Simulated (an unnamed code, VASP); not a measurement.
# MoS2: VASP beside the unnamed code, part 2 of 2

Wanted: the spread between two codes on one cell, functional and k mesh. The cell is taken from a series of runs on this material, whose earlier steps may have relaxed, scaled, displaced or heated it; both programs get it as it stands.

VASP 6.6.1 and the unnamed code.

So far: Starting point; the unnamed code: zone-centre phonons, LDA.

## (3) VASP: zone-centre phonons, LDA

Level of this step: LDA, no spin polarisation; plane waves and PAW (Mo_sv, S) (VASP).

The same cell, functional (in two slightly different forms), mesh and smearing now go to VASP, with its own data sets.

Lines of VASP's logs that name or quote its potential files are left out.

Input file INCAR:

```
SYSTEM = MoS2
PREC = Accurate
ENCUT = 500
EDIFF = 1E-08
NELM = 120
ISMEAR = 1
SIGMA = 0.2
LREAL = .FALSE.
ALGO = Normal
GGA = PW92
NBANDS = 19
LASPH = .TRUE.
LORBIT = 11
LWAVE = .FALSE.
LCHARG = .FALSE.
ISIF = 2
IBRION = 8
GGA_COMPAT = .FALSE.
KPAR = 2
```

Input file POSCAR:

```
MoS2
1.0
    3.1428017866      0.0000000000      0.0000000000
   -1.5714008933      2.7217461862      0.0000000000
    0.0000000000      0.0000000000      5.7700523942
Mo S
1 2
Direct
    0.0000000000      0.0000000000      0.5000000000
    0.3333333333      0.6666666667      0.2286457167
    0.6666666667      0.3333333333      0.7713542833
```

Input file KPOINTS:

```
Automatic mesh
0
Gamma
15 15 8
0 0 0
```

Potentials, in the order of the species: Mo_sv and S (LDA family, release 64).

Run with:

```sh
mpirun -np 2 vasp_std
```

Numbers of over 12 decimals in the logs are rounded to 6 here.

Log:

```text
[banner, memory and clock lines left out]
running    2 mpi-ranks, on    1 nodes
 distrk:  each k-point on    1 cores,    2 groups
 distr:  one band on    1 cores,    1 groups

 POSCAR found type information on POSCAR MoS
 POSCAR found :  2 types and       3 ions
|                                                                             |
|               ----> ADVICE to this user running VASP <----                  |
|                                                                             |
|     You enforced a specific xc type in the INCAR file but a different       |
|     [... a line on the potential file left out ...]
|     I HOPE YOU KNOW WHAT YOU ARE DOING!                                     |
|                                                                             |

 LDA part: xc-table for (Slater(with rela. corr.)+PW92), standard interpolation
 POSCAR, INCAR and KPOINTS ok, starting setup
 FFT: planning ... GRIDC
 FFT: planning ... GRID_SOFT
 FFT: planning ... GRID
 WAVECAR not read
 entering main loop
       N       E                     dE             d eps       ncg     rms          rms(c)
DAV:   1     0.205333070054E+03    0.20533E+03   -0.14673E+04  7520   0.127E+03
DAV:   2    -0.165028106481E+02   -0.22184E+03   -0.21697E+03  8542   0.346E+02
DAV:   3    -0.250222500832E+02   -0.85194E+01   -0.83886E+01  8835   0.643E+01
DAV:   4    -0.251257505666E+02   -0.10350E+00   -0.10333E+00  8792   0.722E+00
DAV:   5    -0.251270861455E+02   -0.13356E-02   -0.13353E-02  8806   0.819E-01    0.252E+01
DAV:   6    -0.241704330466E+02    0.95665E+00   -0.13493E+01  8119   0.224E+01    0.939E+00
DAV:   7    -0.238163495420E+02    0.35408E+00   -0.61625E+00  7957   0.146E+01    0.680E+00
DAV:   8    -0.236526621243E+02    0.16369E+00   -0.86193E-01  8150   0.569E+00    0.170E+00
DAV:   9    -0.236527966724E+02   -0.13455E-03   -0.24460E-02  8559   0.101E+00    0.491E-01
DAV:  10    -0.236515591854E+02    0.12375E-02   -0.10023E-02  7987   0.668E-01    0.868E-02
DAV:  11    -0.236514963704E+02    0.62815E-04   -0.53924E-04  8145   0.168E-01    0.486E-02
DAV:  12    -0.236514821707E+02    0.14200E-04   -0.49756E-05  8192   0.458E-02    0.242E-02
DAV:  13    -0.236514830509E+02   -0.88024E-06   -0.11243E-05  8202   0.203E-02    0.996E-03
DAV:  14    -0.236514827298E+02    0.32113E-06   -0.35709E-06  8105   0.122E-02    0.405E-03
DAV:  15    -0.236514827021E+02    0.27750E-07   -0.19455E-07  8190   0.364E-03    0.566E-04
DAV:  16    -0.236514827024E+02   -0.33015E-09   -0.20771E-08  5566   0.997E-04
   1 F= -.23651483E+02 E0= -.23651677E+02  d E =0.581605E-03
 Linear response reoptimize wavefunctions to high precision
DAV:   1    -0.236514827026E+02   -0.18281E-09   -0.31883E-09  5221   0.462E-04
DAV:   2    -0.236514827026E+02   -0.17280E-10   -0.28816E-10  4260   0.132E-04
 Linear response DOF=           4
 Linear response progress:
  Degree of freedom:   1/  4
       N       E                     dE             d eps       ncg     rms          rms(c)
RMM:   1    -0.853617016127E+00   -0.85362E+00   -0.20647E-01 20261   0.263E+01
RMM:   2    -0.675015284276E+00    0.17860E+00   -0.25822E-01 27021   0.378E+00    0.140E-01
RMM:   3    -0.679585169089E+00   -0.45699E-02   -0.19802E-02 34136   0.863E-01    0.749E-02
RMM:   4    -0.678957366606E+00    0.62780E-03   -0.56457E-04 40413   0.160E-01    0.335E-02
RMM:   5    -0.678739680123E+00    0.21769E-03   -0.57503E-05 40632   0.425E-02    0.739E-03
RMM:   6    -0.678769909675E+00   -0.30230E-04   -0.92532E-06 39901   0.136E-02    0.210E-03
RMM:   7    -0.678784125723E+00   -0.14216E-04   -0.37989E-06 40882   0.520E-03    0.110E-03
RMM:   8    -0.678792485229E+00   -0.83595E-05   -0.11671E-06 38262   0.232E-03    0.446E-04
RMM:   9    -0.678792535838E+00   -0.50609E-07   -0.76270E-07 40828   0.116E-03    0.659E-05
RMM:  10    -0.678792865324E+00   -0.32949E-06   -0.37178E-07 43369   0.536E-04    0.409E-05
RMM:  11    -0.678793718982E+00   -0.85366E-06   -0.16483E-07 38350   0.293E-04    0.110E-05
RMM:  12    -0.678793896390E+00   -0.17741E-06   -0.79610E-08 42076   0.162E-04    0.466E-06
RMM:  13    -0.678793934469E+00   -0.38078E-07   -0.53275E-08 42279   0.987E-05    0.280E-06
RMM:  14    -0.678794006575E+00   -0.72107E-07   -0.31108E-08 40142   0.721E-05    0.831E-07
RMM:  15    -0.678794000884E+00    0.56913E-08   -0.15479E-08 41044   0.540E-05    0.124E-06
 first order change of Fermi-energy   0.30998E-03
 force on displaced ion       1 direction 1 :  -7.066   0.000   0.000
 Linear response progress:
  Degree of freedom:   2/  4
       N       E                     dE             d eps       ncg     rms          rms(c)
RMM:   1    -0.968472514541E+00   -0.96847E+00    0.45136E-01  7834   0.271E+01
RMM:   2    -0.793386252345E+00    0.17509E+00   -0.27155E-01 10620   0.362E+00    0.196E-01
RMM:   3    -0.797228082901E+00   -0.38418E-02   -0.21554E-02 13215   0.839E-01    0.126E-01
RMM:   4    -0.796390026453E+00    0.83806E-03   -0.69788E-04 15465   0.170E-01    0.687E-02
RMM:   5    -0.795996041594E+00    0.39398E-03   -0.83844E-05 15753   0.476E-02    0.101E-02
RMM:   6    -0.796047655763E+00   -0.51614E-04   -0.13765E-05 14782   0.151E-02    0.278E-03
RMM:   7    -0.796067273687E+00   -0.19618E-04   -0.48888E-06 15324   0.560E-03    0.166E-03
RMM:   8    -0.796074208584E+00   -0.69349E-05   -0.11171E-07 14964   0.228E-03    0.960E-04
RMM:   9    -0.796079506562E+00   -0.52980E-05   -0.67673E-07 14881   0.119E-03    0.149E-04
RMM:  10    -0.796077532800E+00    0.19738E-05    0.20026E-08 14842   0.499E-04    0.891E-05
RMM:  11    -0.796076665757E+00    0.86704E-06   -0.29683E-07 15912   0.242E-04    0.266E-05
RMM:  12    -0.796076906444E+00   -0.24069E-06    0.38588E-08 15457   0.145E-04    0.112E-05
RMM:  13    -0.796077011475E+00   -0.10503E-06   -0.12256E-08 16470   0.919E-05    0.534E-06
RMM:  14    -0.796077088664E+00   -0.77189E-07    0.37385E-08 16288   0.693E-05    0.197E-06
RMM:  15    -0.796077073476E+00    0.15188E-07   -0.48251E-09 14989   0.547E-05    0.112E-06
RMM:  16    -0.796077091003E+00   -0.17527E-07    0.55829E-09 16116   0.489E-05    0.567E-07
RMM:  17    -0.796077097614E+00   -0.66104E-08   -0.10878E-08 14181   0.453E-05    0.189E-07
 first order change of Fermi-energy   0.61009E-03
 force on displaced ion       1 direction 3 :  -0.000   0.000 -22.689
 Linear response progress:
  Degree of freedom:   3/  4
       N       E                     dE             d eps       ncg     rms          rms(c)
RMM:   1    -0.105913936313E+00   -0.10591E+00   -0.12966E-01 84618   0.179E+00
RMM:   2    -0.916841866262E-01    0.14230E-01   -0.99262E-03 54110   0.556E-01    0.128E-01
RMM:   3    -0.920414882222E-01   -0.35730E-03   -0.33023E-04 56130   0.104E-01    0.674E-02
RMM:   4    -0.923572811611E-01   -0.31579E-03   -0.88036E-05 57932   0.510E-02    0.144E-02
RMM:   5    -0.923496234882E-01    0.76577E-05   -0.26965E-06 58519   0.110E-02    0.557E-03
RMM:   6    -0.923315244886E-01    0.18099E-04   -0.35676E-07 59144   0.400E-03    0.204E-03
RMM:   7    -0.923404664728E-01   -0.89420E-05   -0.14976E-07 56466   0.141E-03    0.571E-04
RMM:   8    -0.923397253916E-01    0.74108E-06   -0.17893E-09 62207   0.384E-04    0.271E-04
RMM:   9    -0.923389394311E-01    0.78596E-06   -0.45162E-08 58899   0.139E-04    0.126E-04
RMM:  10    -0.923386609041E-01    0.27853E-06   -0.86210E-08 60754   0.694E-05    0.678E-06
RMM:  11    -0.923386933732E-01   -0.32469E-07   -0.26138E-08 65812   0.379E-05    0.273E-06
RMM:  12    -0.923386818725E-01    0.11501E-07    0.12279E-08 61440   0.289E-05    0.666E-07
RMM:  13    -0.923386786719E-01    0.32006E-08    0.42697E-09 41814   0.272E-05    0.314E-07
 first order change of Fermi-energy   0.90712E-05
 force on displaced ion       2 direction 1 :  -6.130  -0.003  -0.001
 Linear response progress:
  Degree of freedom:   4/  4
       N       E                     dE             d eps       ncg     rms          rms(c)
RMM:   1    -0.150642299662E+00   -0.15064E+00   -0.13719E-01 18405   0.193E+00
RMM:   2    -0.130426712591E+00    0.20216E-01   -0.11663E-02 11788   0.610E-01    0.364E-01
RMM:   3    -0.130613111531E+00   -0.18640E-03   -0.40823E-04 11503   0.126E-01    0.235E-01
RMM:   4    -0.130851444491E+00   -0.23833E-03   -0.21408E-04 11280   0.909E-02    0.683E-02
RMM:   5    -0.130857633817E+00   -0.61893E-05   -0.76862E-05 11202   0.559E-02    0.224E-02
RMM:   6    -0.130857287835E+00    0.34598E-06   -0.35166E-06 12843   0.125E-02    0.716E-03
RMM:   7    -0.130844982263E+00    0.12306E-04   -0.84019E-07 11742   0.397E-03    0.169E-03
RMM:   8    -0.130847070008E+00   -0.20877E-05   -0.72454E-08 12229   0.989E-04    0.105E-03
RMM:   9    -0.130851696588E+00   -0.46266E-05   -0.56221E-08 11813   0.635E-04    0.268E-04
RMM:  10    -0.130851168489E+00    0.52810E-06   -0.24971E-08 13073   0.206E-04    0.600E-05
RMM:  11    -0.130850933240E+00    0.23525E-06   -0.80055E-08 12471   0.766E-05    0.162E-05
RMM:  12    -0.130851032995E+00   -0.99755E-07   -0.11501E-07 12899   0.456E-05    0.695E-06
RMM:  13    -0.130851017179E+00    0.15816E-07   -0.47742E-08 13128   0.330E-05    0.218E-06
RMM:  14    -0.130851012017E+00    0.51618E-08   -0.64163E-08 11453   0.300E-05    0.130E-06
 first order change of Fermi-energy   0.38350E-01
 force on displaced ion       2 direction 3 :   0.000   0.000 -14.293
 Linear response finished
```

From OUTCAR (step 3):

```text
ion  position               nearest neighbor table
   1  0.000  0.000  0.500-   2 2.40   3 2.40   2 2.40   3 2.40   3 2.40   2 2.40
   2  0.333  0.667  0.229-   1 2.40   1 2.40   1 2.40
   3  0.667  0.333  0.771-   1 2.40   1 2.40   1 2.40

  LATTYP: Found a hexagonal cell.
 ALAT       =     3.1428017866
 C/A-ratio  =     1.8359580992

 Subroutine GETGRP returns: Found 12 space group operations
 (whereof 12 operations were pure point group operations)

The static configuration has the point symmetry D_3d.

 Found    192 irreducible k-points:

   k-points           NKPTS =    192   k-points in BZ     NKDIM =    192   number of bands    NBANDS=     19

   dimension x,y,z NGX =    24 NGY =   24 NGZ =   42
   dimension x,y,z NGXF=    48 NGYF=   48 NGZF=   84

   ENCUT  =  500.0 eV  36.75 Ry    6.06 a.u.   5.73  5.73 10.52*2*pi/ulx,y,z

   NELECT =      26.0000    total number of electrons

 k-points in reciprocal lattice and weights: Automatic mesh
   0.00000000  0.00000000  0.00000000       0.001
   0.06666667 -0.00000000  0.00000000       0.003
   0.13333333  0.00000000  0.00000000       0.003
   0.20000000  0.00000000  0.00000000       0.003
   0.26666667  0.00000000  0.00000000       0.003
   0.33333333  0.00000000  0.00000000       0.003
   0.40000000  0.00000000  0.00000000       0.003
   0.46666667  0.00000000  0.00000000       0.003
   0.06666667  0.06666667  0.00000000       0.003
[...]
0.33333333  0.26666667  0.50000000       0.007
   0.33333333  0.33333333  0.50000000       0.001

 average (electrostatic) potential at core
       1 -73.7327       2 -83.9293       3 -83.9293

  Total       -0.0000769     -0.0000769      0.0059984      0.0000000      0.0000000      0.0000000
  in kB       -0.0024953     -0.0024953      0.1947159      0.0000000      0.0000000      0.0000000
  external PRESSURE =       0.0632418 kB  Pullay stress =       0.0000000 kB

  energy-cutoff  :      500.00
  volume of cell :       49.36
      direct lattice vectors                 reciprocal lattice vectors
     3.142801787  0.000000000  0.000000000     0.318187423  0.183705594  0.000000000
    -1.571400893  2.721746186  0.000000000     0.000000000  0.367411188  0.000000000
     0.000000000  0.000000000  5.770052394     0.000000000  0.000000000  0.173308652

 POSITION                                       TOTAL-FORCE (eV/Angst)
 -----------------------------------------------------------------------------------
      0.00000      0.00000      2.88503         0.000000      0.000000      0.000000
     -0.00000      1.81450      1.31930         0.000000     -0.000000     -0.000504
      1.57140      0.90725      4.45075        -0.000000      0.000000      0.000504
 -----------------------------------------------------------------------------------
    total drift:                               -0.000000     -0.000000      0.000000

 Eigenvectors and eigenvalues of the dynamical matrix
 ----------------------------------------------------

   1 f  =   12.014215 THz    75.487542 2PiTHz  400.751089 cm-1    49.686780 meV
             X         Y         Z           dx          dy          dz
      0.000000  0.000000  2.885026     0.000000    0.000000   -0.632798
     -0.000000  1.814497  1.319298     0.000000    0.000000    0.547525
      1.571401  0.907249  4.450755    -0.000000    0.000000    0.547525

   2 f  =   11.459957 THz    72.005036 2PiTHz  382.263035 cm-1    47.394555 meV
             X         Y         Z           dx          dy          dz
      0.000000  0.000000  2.885026     0.000000    0.000000    0.000000
     -0.000000  1.814497  1.319298     0.000000    0.000000    0.707107
      1.571401  0.907249  4.450755    -0.000000    0.000000   -0.707107

   3 f  =    8.153987 THz    51.233012 2PiTHz  271.987735 cm-1    33.722166 meV
             X         Y         Z           dx          dy          dz
      0.000000  0.000000  2.885026     0.000000   -0.000000   -0.000000
     -0.000000  1.814497  1.319298     0.707107   -0.000002   -0.000000
      1.571401  0.907249  4.450755    -0.707107    0.000002    0.000000

   4 f  =    8.153987 THz    51.233012 2PiTHz  271.987735 cm-1    33.722166 meV
             X         Y         Z           dx          dy          dz
      0.000000  0.000000  2.885026     0.000000   -0.000000    0.000000
     -0.000000  1.814497  1.319298    -0.000002   -0.707107    0.000000
      1.571401  0.907249  4.450755     0.000002    0.707107    0.000000

   5 f  =    6.704571 THz    42.126059 2PiTHz  223.640402 cm-1    27.727864 meV
             X         Y         Z           dx          dy          dz
      0.000000  0.000000  2.885026    -0.632805    0.000003    0.000000
     -0.000000  1.814497  1.319298     0.547521   -0.000003   -0.000000
      1.571401  0.907249  4.450755     0.547521   -0.000003   -0.000000

   6 f  =    6.704571 THz    42.126059 2PiTHz  223.640402 cm-1    27.727864 meV
             X         Y         Z           dx          dy          dz
      0.000000  0.000000  2.885026    -0.000003   -0.632805    0.000000
     -0.000000  1.814497  1.319298     0.000003    0.547521   -0.000000
      1.571401  0.907249  4.450755     0.000003    0.547521    0.000000

   7 f/i=    0.001389 THz     0.008727 2PiTHz    0.046329 cm-1     0.005744 meV
             X         Y         Z           dx          dy          dz
      0.000000  0.000000  2.885026    -0.588933   -0.502709   -0.000000
     -0.000000  1.814497  1.319298    -0.340334   -0.290506   -0.000000
      1.571401  0.907249  4.450755    -0.340334   -0.290506   -0.000000

   8 f/i=    0.001389 THz     0.008727 2PiTHz    0.046329 cm-1     0.005744 meV
             X         Y         Z           dx          dy          dz
      0.000000  0.000000  2.885026     0.502709   -0.588933   -0.000000
     -0.000000  1.814497  1.319298     0.290506   -0.340334   -0.000000
      1.571401  0.907249  4.450755     0.290506   -0.340334   -0.000000

   9 f/i=    0.002590 THz     0.016273 2PiTHz    0.086388 cm-1     0.010711 meV
             X         Y         Z           dx          dy          dz
      0.000000  0.000000  2.885026     0.000000   -0.000000    0.774317
     -0.000000  1.814497  1.319298     0.000000   -0.000000    0.447456
      1.571401  0.907249  4.450755     0.000000   -0.000000    0.447456

 ELASTIC MODULI CONTR FROM IONIC RELAXATION (kBar)
 Direction    XX          YY          ZZ          XY          YZ          ZX
 --------------------------------------------------------------------------------
 XX        -711.5729   -347.6841  -1046.4168     -0.0000   -481.8305     -0.0000
 YY        -347.6841   -711.5729  -1046.4168      0.0000    481.8305      0.0000
 ZZ       -1046.4168  -1046.4168  -2067.4645      0.0000     -0.0000      0.0000
 XY          -0.0000      0.0000      0.0000   -181.9444     -0.0000   -425.6223
 YZ        -481.8305    481.8305     -0.0000     -0.0000  -1275.9976     -0.0000
 ZX          -0.0000      0.0000      0.0000   -425.6223     -0.0000   -995.6578
 --------------------------------------------------------------------------------
```

This run has no spin polarisation, so a moment on Mo, if there is one, isn't seen.

## (4) Differences

Known differences besides the potentials themselves: the cutoff is 420 eV in the unnamed code and 500 eV in VASP; VASP's log shows a relativistic correction to its local exchange, the unnamed code's none. Total energies have different zeros and are not compared.

The two programs side by side:

```tsv
quantity	unnamed code	VASP	difference
optical mode 1 to 2 (cm⁻¹)	221.2	223.6	-1.08 %
optical mode 3 to 4 (cm⁻¹)	272.3	272.0	+0.12 %
optical mode 5 (cm⁻¹)	382.4	382.3	+0.04 %
optical mode 6 (cm⁻¹)	400.6	400.8	-0.03 %
```

Modes are paired by rising frequency, not by their patterns, so a pair may set unlike modes beside each other; they are those without the splitting of longitudinal modes.

## (5) Outcome

| Property | Result |
| --- | --- |
| r.m.s. difference of the optical zone-centre modes, each program's sorted by frequency (zone-centre phonons, LDA) | 1.4 cm⁻¹ |
| difference in optical mode 1 to 2 (zone-centre phonons, LDA) | -1.1 % |

**Reading.** The r.m.s. difference of the optical zone-centre modes, each program's sorted by frequency is 1.4 cm⁻¹ (zone-centre phonons, LDA). Among the rows given in per cent, the largest difference of the zone-centre phonons, LDA pair is in optical mode 1 to 2, -1.1 %. Such differences can come from data sets, numerical settings and the points named under the comparisons, not from the functional's error against experiment.

[Lines on the potential files, build, host, timing and source positions are cut from VASP's logs without a mark.]

[Logs are printed without paths, hosts, clocks, repeated set-up lines and the standing remarks that a program may print on its own settings, such as how far it seeks lower states.]

[Hosts, paths, dates, database ids (printed as entryN), source tags and the programs' standing remarks are cut or masked in the printed files.]

[VASP runs that did not converge can be left out without a line of their own.]
